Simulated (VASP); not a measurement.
# Li12B in VASP: relaxation of the atoms with PBE+D3(BJ)

Aim: the relaxation of the atoms of Li12B with PBE+D3(BJ).

All numbers are computed with VASP 6.6.1; they aren't measurements. Logs are shortened: lines on timing, memory, paths and dates and some standing lists are left out, and cuts for length are marked.

### 1 The cell of the first run

The cell holds a slab with vacuum, 13 atoms: a = 5.907 Å, b = 5.907 Å, c = 23.823 Å, α = 90.00°, β = 90.00°, γ = 120.00°.

### 2 Relaxation of the atoms, PBE+D3(BJ)

The input, INCAR:

```
SYSTEM = Li12B
ALGO = Normal
DIPOL = 0.5 0.5 0.468
EDIFF = 1E-6
EDIFFG = -0.02
ENCUT = 520
GGA = PE
IBRION = 2
IDIPOL = 3
ISIF = 2
ISMEAR = 0
IVDW = 12
LASPH = .TRUE.
LCHARG = .FALSE.
LDIPOL = .TRUE.
LREAL = .FALSE.
LWAVE = .FALSE.
NELM = 100
NSW = 45
PREC = Accurate
SIGMA = 0.1
```

The input, KPOINTS:

```
k-points
0
G
  6 6 1
  0 0 0
```

The input, POSCAR:

```
Li12B
1.0
    5.9071210569      0.0000000000      0.0000000000
   -2.9535605284      5.1157168985      0.0000000000
    0.0000000000      0.0000000000     23.8231441461
Li B
12 1
Selective dynamics
Direct
    0.3333333333      0.1666666667      0.3567958934  F F F
    0.3333333333      0.6666666667      0.3567958934  F F F
    0.8333333333      0.1666666667      0.3567958934  F F F
    0.8333333333      0.6666666667      0.3567958934  F F F
    0.6666666667      0.3333333333      0.4543847592  F F F
    0.6666666667      0.8333333333      0.4543847592  F F F
    0.1666666667      0.3333333333      0.4543847592  F F F
    0.1666666667      0.8333333333      0.4543847592  F F F
    0.0000000000      0.5000000000      0.5511934682  F F F
    0.0000000000      0.0000000000      0.5511934682  F F F
    0.5000000000      0.5000000000      0.5511934682  F F F
    0.5000000000      0.0000000000      0.5511934682  F F F
    0.0000000000      0.5000000000      0.6401825617  F F T
```

Potentials or basis: VASP PAW PBE potentials, release 64 (Li_sv, B).

The run is started by

```bash
$ cat potpaw_PBE.64/Li_sv/POTCAR potpaw_PBE.64/B/POTCAR > POTCAR
$ mpirun -np 1 vasp_std > vasp.out
```

OUTCAR:

```text
SYSTEM = Li12B
   EDIFF = 1E-6
   EDIFFG = -0.02
   ENCUT = 520
   GGA = PE
   IBRION = 2
   ISIF = 2
   ISMEAR = 0
   IVDW = 12
   LASPH = .TRUE.
   LREAL = .FALSE.
   NELM = 100
   NSW = 45
   PREC = Accurate
 IVDW          = 12

 ion  position               nearest neighbor table
   1  0.333  0.167  0.357-
   2  0.333  0.667  0.357-
   3  0.833  0.167  0.357-
   4  0.833  0.667  0.357-
   5  0.667  0.333  0.454-
   6  0.667  0.833  0.454-
   7  0.167  0.333  0.454-
   8  0.167  0.833  0.454-
   9  0.000  0.500  0.551-  13 2.12
  10  0.000  0.000  0.551-
  11  0.500  0.500  0.551-
  12  0.500  0.000  0.551-
  13  0.000  0.500  0.640-   9 2.12

  LATTYP: Found a hexagonal cell.
 ALAT       =     5.9071210569
 C/A-ratio  =     4.0329534331

  Lattice vectors:

 A1 = (   5.9071210569,   0.0000000000,   0.0000000000)
 A2 = (  -2.9535605284,   5.1157168985,   0.0000000000)
 A3 = (   0.0000000000,   0.0000000000,  23.8231441461)

Analysis of symmetry for initial positions (statically):
=====================================================================
 Subroutine PRICEL returns:
 Original cell was already a primitive cell.

 Routine SETGRP: Setting up the symmetry group for a
 hexagonal supercell.

 Subroutine GETGRP returns: Found  6 space group operations
 (whereof  2 operations were pure point group operations)
 out of a pool of 24 trial point group operations.

The static configuration has the point symmetry C_1h.
 The point group associated with its full space group is C_3v.

Analysis of symmetry for dynamics (positions and initial velocities):
=====================================================================
 Subroutine PRICEL returns:
 Original cell was already a primitive cell.

 Routine SETGRP: Setting up the symmetry group for a
 hexagonal supercell.

 Subroutine GETGRP returns: Found  6 space group operations
 (whereof  2 operations were pure point group operations)
 out of a pool of 24 trial point group operations.

The dynamic configuration has the point symmetry C_1h.
 The point group associated with its full space group is C_3v.

Analysis of constrained symmetry for selective dynamics:
=====================================================================
 Subroutine PRICEL returns:
 Original cell was already a primitive cell.

 Routine SETGRP: Setting up the symmetry group for a
 hexagonal supercell.

 Subroutine GETGRP returns: Found  6 space group operations
 (whereof  2 operations were pure point group operations)
 out of a pool of 24 trial point group operations.

The constrained configuration has the point symmetry C_1h.
 The point group associated with its full space group is C_3v.

 Subroutine INISYM returns: Found  6 space group operations
 (whereof  2 operations are pure point group operations),
 and found     1 'primitive' translations

----------------------------------------------------------------------------------------

                                     Primitive cell

  volume of cell :     719.9154

  direct lattice vectors                    reciprocal lattice vectors
     5.907121057  0.000000000  0.000000000     0.169287203  0.097738012  0.000000000
    -2.953560528  5.115716898  0.000000000     0.000000000  0.195476024  0.000000000
     0.000000000  0.000000000 23.823144146     0.000000000  0.000000000  0.041975987

  length of vectors
     5.907121057  5.907121057 23.823144146     0.195476024  0.195476024  0.041975987

  position of ions in fractional coordinates (direct lattice)
     0.333333333  0.166666667  0.356795893
     0.333333333  0.666666667  0.356795893
     0.833333333  0.166666667  0.356795893
     0.833333333  0.666666667  0.356795893
     0.666666667  0.333333333  0.454384759
     0.666666667  0.833333333  0.454384759
     0.166666667  0.333333333  0.454384759
     0.166666667  0.833333333  0.454384759
     0.000000000  0.500000000  0.551193468
     0.000000000  0.000000000  0.551193468
     0.500000000  0.500000000  0.551193468
     0.500000000  0.000000000  0.551193468
     0.000000000  0.500000000  0.640182562

  ion indices of the primitive-cell ions
   primitive index   ion index
                 1           1
                 2           2
                 3           3
                 4           4
                 5           5
                 6           6
                 7           7
                 8           8
                 9           9
                10          10
                11          11
                12          12
                13          13

----------------------------------------------------------------------------------------

 KPOINTS: k-points

Automatic generation of k-mesh.
 Grid dimensions read from file:
 generate k-points for:    6    6    1

 Generating k-lattice:

  Cartesian coordinates                     Fractional coordinates (reciprocal lattice)
     0.028214534  0.016289669  0.000000000     0.166666667  0.000000000  0.000000000
     0.000000000  0.032579337  0.000000000     0.000000000  0.166666667  0.000000000
     0.000000000  0.000000000  0.041975987     0.000000000  0.000000000  1.000000000

  Length of vectors
     0.032579337  0.032579337  0.041975987

  Shift w.r.t. Gamma in fractional coordinates (k-lattice)
     0.000000000  0.000000000  0.000000000

 Subroutine IBZKPT returns following result:
 ===========================================

 Found      7 irreducible k-points:

 Following reciprocal coordinates:
            Coordinates               Weight
  0.000000  0.000000  0.000000      1.000000
  0.166667 -0.000000  0.000000      6.000000
  0.333333 -0.000000  0.000000      6.000000
  0.500000 -0.000000  0.000000      3.000000
  0.166667  0.166667  0.000000      6.000000
  0.333333  0.166667  0.000000     12.000000
  0.333333  0.333333  0.000000      2.000000
   k-points           NKPTS =      7   k-points in BZ     NKDIM =      7   number of bands    NBANDS=     26
   number of dos      NEDOS =    301   number of ions     NIONS =     13
   total plane-waves  NPLWV = 414720
   dimension x,y,z NGX =    48 NGY =   48 NGZ =  180
   dimension x,y,z NGXF=    96 NGYF=   96 NGZF=  360
   ions per type =              12   1
   NGX,Y,Z   is equivalent  to a cutoff of  13.51, 13.51, 12.56 a.u.
   NGXF,Y,Z  is equivalent  to a cutoff of  27.02, 27.02, 25.12 a.u.
 SYSTEM =  Li12B
   PREC   = accura    normal or accurate (medium, high low for compatibility)
   ISTART =      0    job   : 0-new  1-cont  2-samecut
   ICHARG =      2    charge: 1-file 2-atom 10-const
   ISPIN  =      1    spin polarized calculation?
   LNONCOLLINEAR =      F non collinear calculations
   LSORBIT =      F    spin-orbit coupling
   LASPH  =      T    aspherical Exc in radial PAW
   ENCUT  =  520.0 eV  38.22 Ry    6.18 a.u.  10.98 10.98 44.30*2*pi/ulx,y,z
   NELM   =    100;   NELMIN=  2; NELMDL= -5     # of ELM steps
   EDIFF  = 0.1E-05   stopping-criterion for ELM
   LREAL  =      F    real-space projection
   EDIFFG = -.2E-01   stopping-criterion for IOM
   NSW    =     45    number of steps for IOM
   IBRION =      2    ionic relax: 0-MD 1-quasi-New 2-CG
   NFREE  =      1    steps in history (QN), initial steepest desc. (CG)
   ISIF   =      2    stress and relaxation
   ISYM   =      2    0-nonsym 1-usesym 2-fastsym
   POTIM  = 0.5000    time-step for ionic-motion
   TEBEG  =    0.0;   TEEND  =   0.0 temperature during run
   PSTRESS=    0.0 pullay stress
   NELECT =      39.0000    total number of electrons
   NUPDOWN=      -1.0000    fix difference up-down
   EMIN   =  10.00;   EMAX   =-10.00  energy-range for DOS
   EFERMI =   0.00;   METHOD = LEGACY
   ISMEAR =     0;   SIGMA  =   0.10  broadening in eV -4-tet -1-fermi 0-gaus
   EFERMI_NEDOS =   21; number of points for ismear=-14 and -15
   IALGO  =     38    algorithm
   IMIX   =      4    mixing-type and parameters
     AMIX     =   0.40;   BMIX     =  1.00
     AMIX_MAG =   1.60;   BMIX_MAG =  1.00
  volume/ion in A,a.u.               =      55.38       373.71
  Fermi-wavevector in a.u.,A,eV,Ry     =   0.619445  1.170581  5.220715  0.383712
  Thomas-Fermi vector in A             =   1.678244
   LORBIT       =      0    0 simple, 1 ext, 2 COOP (PROOUT), +10 PAW based schemes
   GGA     = PE    functional components
   LHFCALC =     F    Hartree Fock is set to
   AEXX    =    0.0000 exact exchange contribution
   IVDW    =    12    specifies the selected vdW correction
   LEPSILON=     F    determine dielectric tensor
   LRPA    =     F    only Hartree local field effects (RPA)
 conjugate gradient relaxation of ions
 non-spin polarized calculation
 Gauss-broadening in eV      SIGMA  =   0.10
  energy-cutoff  :      520.00
  volume of cell :      719.92
 maximum number of plane-waves:     19406
 NGX is ok and might be reduce to    48
   NGX = 21   NGY = 21   NGZ = 89

 dipolmoment           0.000000      0.000000     -0.032369 electrons x Angstroem

--------------------------------------- Ionic step        1  -------------------------------------------

 number of electron      39.0000109 magnetization

 Free energy of the ion-electron system (eV)
  ---------------------------------------------------
  ext. energy  EPLUGINS =         0.00000000
  ---------------------------------------------------
  free energy    TOTEN  =       -22.75557769 eV

  energy without entropy =      -22.71075713  energy(sigma->0) =      -22.73316741

------------------------ aborting loop because EDIFF is reached ----------------------------------------

 Edisp (eV)   -1.78040

 E8    (eV) :    -0.7653

  FORCE on cell =-STRESS in cart. coord.  units (eV):
  Direction    XX          YY          ZZ          XY          YZ          ZX
  --------------------------------------------------------------------------------------
  -------------------------------------------------------------------------------------
  Total       0.28846     0.28846    -0.69361     0.00000    -0.00000    -0.00000
  in kB       0.64197     0.64197    -1.54363     0.00000    -0.00000    -0.00000
  external pressure =       -0.09 kB  Pullay stress =        0.00 kB
[... 236 lines left out ...]
  energy  without entropy=      -24.5348159106  energy(sigma->0) =      -24.55895093

--------------------------------------- Ionic step        6  -------------------------------------------

 number of electron      39.0000110 magnetization

 dipolmoment           0.000000      0.000000      0.154115 electrons x Angstroem

 Free energy of the ion-electron system (eV)
  ---------------------------------------------------
  ext. energy  EPLUGINS =         0.00000000
  ---------------------------------------------------
  free energy    TOTEN  =       -22.79333729 eV

  energy without entropy =      -22.74467870  energy(sigma->0) =      -22.76900799

 E-fermi :  -2.3192     XC(G=0):  -3.1195

 val. band max:       -2.3671202264   @ k =   0.1667   0.1667   0.0000
 cond. band min:      -2.3073009170   @ k =   0.3333   0.1667   0.0000
 fundamental gap:      0.0598193094
 Fermi energy:        -2.3192055700

 k-point     1 :       0.0000    0.0000    0.0000
  band No.  band energies     occupation
      1     -49.0517      2.00000
      2     -49.0341      2.00000
      3     -49.0332      2.00000
      4     -49.0332      2.00000
      5     -48.9694      2.00000
      6     -48.9558      2.00000
[... 192 lines left out ...]
     25      -0.7429      0.00000
     26      -0.5148      0.00000

------------------------ aborting loop because EDIFF is reached ----------------------------------------

 vacuum level on the upper side and lower side of the slab       (xc-potential included)         0.441        -0.461

 Edisp (eV)   -1.78995

 E8    (eV) :    -0.7693

  FORCE on cell =-STRESS in cart. coord.  units (eV):
  Direction    XX          YY          ZZ          XY          YZ          ZX
  --------------------------------------------------------------------------------------
  -------------------------------------------------------------------------------------
  Total      -0.04174    -0.04174     0.56601    -0.00000     0.00000    -0.00000
  in kB      -0.09288    -0.09288     1.25966    -0.00000     0.00000    -0.00000
  external pressure =        0.36 kB  Pullay stress =        0.00 kB
[... 28 lines left out ...]
  FREE ENERGIE OF THE ION-ELECTRON SYSTEM (eV)
  ---------------------------------------------------
  free  energy   TOTEN  =       -24.5832919201 eV

  energy  without entropy=      -24.5346333244  energy(sigma->0) =      -24.55896262

 reached required accuracy - stopping structural energy minimisation

 vacuum level on the upper side and lower side of the slab         2.153         1.231
```

Wall time 17 min (1 thread of Intel Xeon Platinum 8559C (Emerald Rapids), shared host); peak memory 0.92 GiB.

Results:

- Free energy: -24.5833 eV
- Energy gained by relaxing: 3.6 meV/atom
- Ionic steps: 6
- Band gap on the k mesh: zero (an odd number of electrons rules out a gap without spin polarisation)
- Dispersion energy per atom: -0.138 eV

The path:
```
step  energy change (eV)  largest force on free atoms (eV/Å)  pressure (GPa)
   1              0.0000                              0.5396           -0.01
   2             -0.0132                              0.4747            0.00
   3             -0.0410                              0.2252            0.02
   4             -0.0204                              0.5609            0.08
   5             -0.0471                              0.0432            0.03
   6             -0.0473                              0.0004            0.04
```

Final structure:
```cif
data_structure
_symmetry_space_group_name_H-M 'P 1'
_symmetry_Int_Tables_number 1
_cell_length_a 5.9071
_cell_length_b 5.9071
_cell_length_c 23.8231
_cell_angle_alpha 90.000
_cell_angle_beta 90.000
_cell_angle_gamma 120.000
_cell_volume 719.92
loop_
_atom_site_label
_atom_site_type_symbol
_atom_site_fract_x
_atom_site_fract_y
_atom_site_fract_z
_atom_site_occupancy
Li1 Li 0.33333 0.16667 0.35680 1
Li2 Li 0.33333 0.66667 0.35680 1
Li3 Li 0.83333 0.16667 0.35680 1
Li4 Li 0.83333 0.66667 0.35680 1
Li5 Li 0.66667 0.33333 0.45438 1
Li6 Li 0.66667 0.83333 0.45438 1
Li7 Li 0.16667 0.33333 0.45438 1
Li8 Li 0.16667 0.83333 0.45438 1
Li9 Li 0.00000 0.50000 0.55119 1
Li10 Li 0.00000 0.00000 0.55119 1
Li11 Li 0.50000 0.50000 0.55119 1
Li12 Li 0.50000 0.00000 0.55119 1
B1 B 0.00000 0.50000 0.63352 1
```

Levels at points of the mesh, in eV from the Fermi level:
| k point | band 16 | band 17 | band 18 | band 19 | band 20 | band 21 | band 22 | band 23 |
| --- | --- | --- | --- | --- | --- | --- | --- | --- |
| (0.00, 0.00, 0.00) | -0.37 | -0.15 | -0.15 | 0.11 | 0.29 | 0.29 | 0.36 | 0.72 |
| (0.50, 0.00, 0.00) | -1.37 | -1.09 | -0.45 | -0.30 | -0.07 | 0.14 | 0.26 | 0.72 |

Caveat: the cutoff is under 1.25 times the usual one of these potentials, so pressure, stress and relaxed cells hold a basis-set (Pulay) error.

The gap in the log of VASP goes by the Fermi energy; the results here count the filled bands.